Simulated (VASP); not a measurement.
**SiO2: equation of state with LDA**

The system is SiO2.

```
Si O
1.0
     5.04278    0.00000    0.00000
    -2.52139    4.36717    0.00000
     0.00000    0.00000    5.52793
Si O
3 6
Direct
  0.50000 0.00000 0.00000
  0.50000 0.50000 0.66667
  0.00000 0.50000 0.33333
  0.20793 0.79207 0.16667
  0.20793 0.41586 0.50000
  0.41586 0.20793 0.83333
  0.79207 0.20793 0.16667
  0.79207 0.58414 0.50000
  0.58414 0.79207 0.83333
```

The cell comes from a database or a generator and needn't be the stable form of this composition.

* Program: VASP 6.6.1
* Task: equation of state
* Functional: LDA
* Potentials or basis: VASP PAW LDA potentials, release 64 (Si, O)
* Cutoff: 520 eV
* k mesh: 6 × 6 × 4
* Occupations: gaussian, width 0.02 eV
* Spin: no spin polarisation

```yaml
Equilibrium_volume: 13.56 Å³/atom
Bulk_modulus_at_fixed_shape_and_positions: 187 GPa
Pressure_derivative_of_the_bulk_modulus: "3.9 (rough: it moves with the points fitted)"
```

Energy against volume, from the lowest point:
| volume (Å³/atom) | energy (meV/atom) |
| --- | --- |
| 12.986 | 15.25 |
| 13.256 | 4.10 |
| 13.527 | 0.00 |
| 13.797 | 2.30 |
| 14.068 | 10.40 |


Caveat: the cell was scaled at fixed shape and fractional positions, which overstates the stiffness of a crystal with free parameters, most of all of layers and chains.

The LDA equation of state behind this (9 atoms in its input) took 5.6 min of wall time on 4 MPI ranks of AMD EPYC 7R13 (Zen 3). Command: `mpirun -np 4 vasp_std > vasp.out`. The host was shared with other jobs.
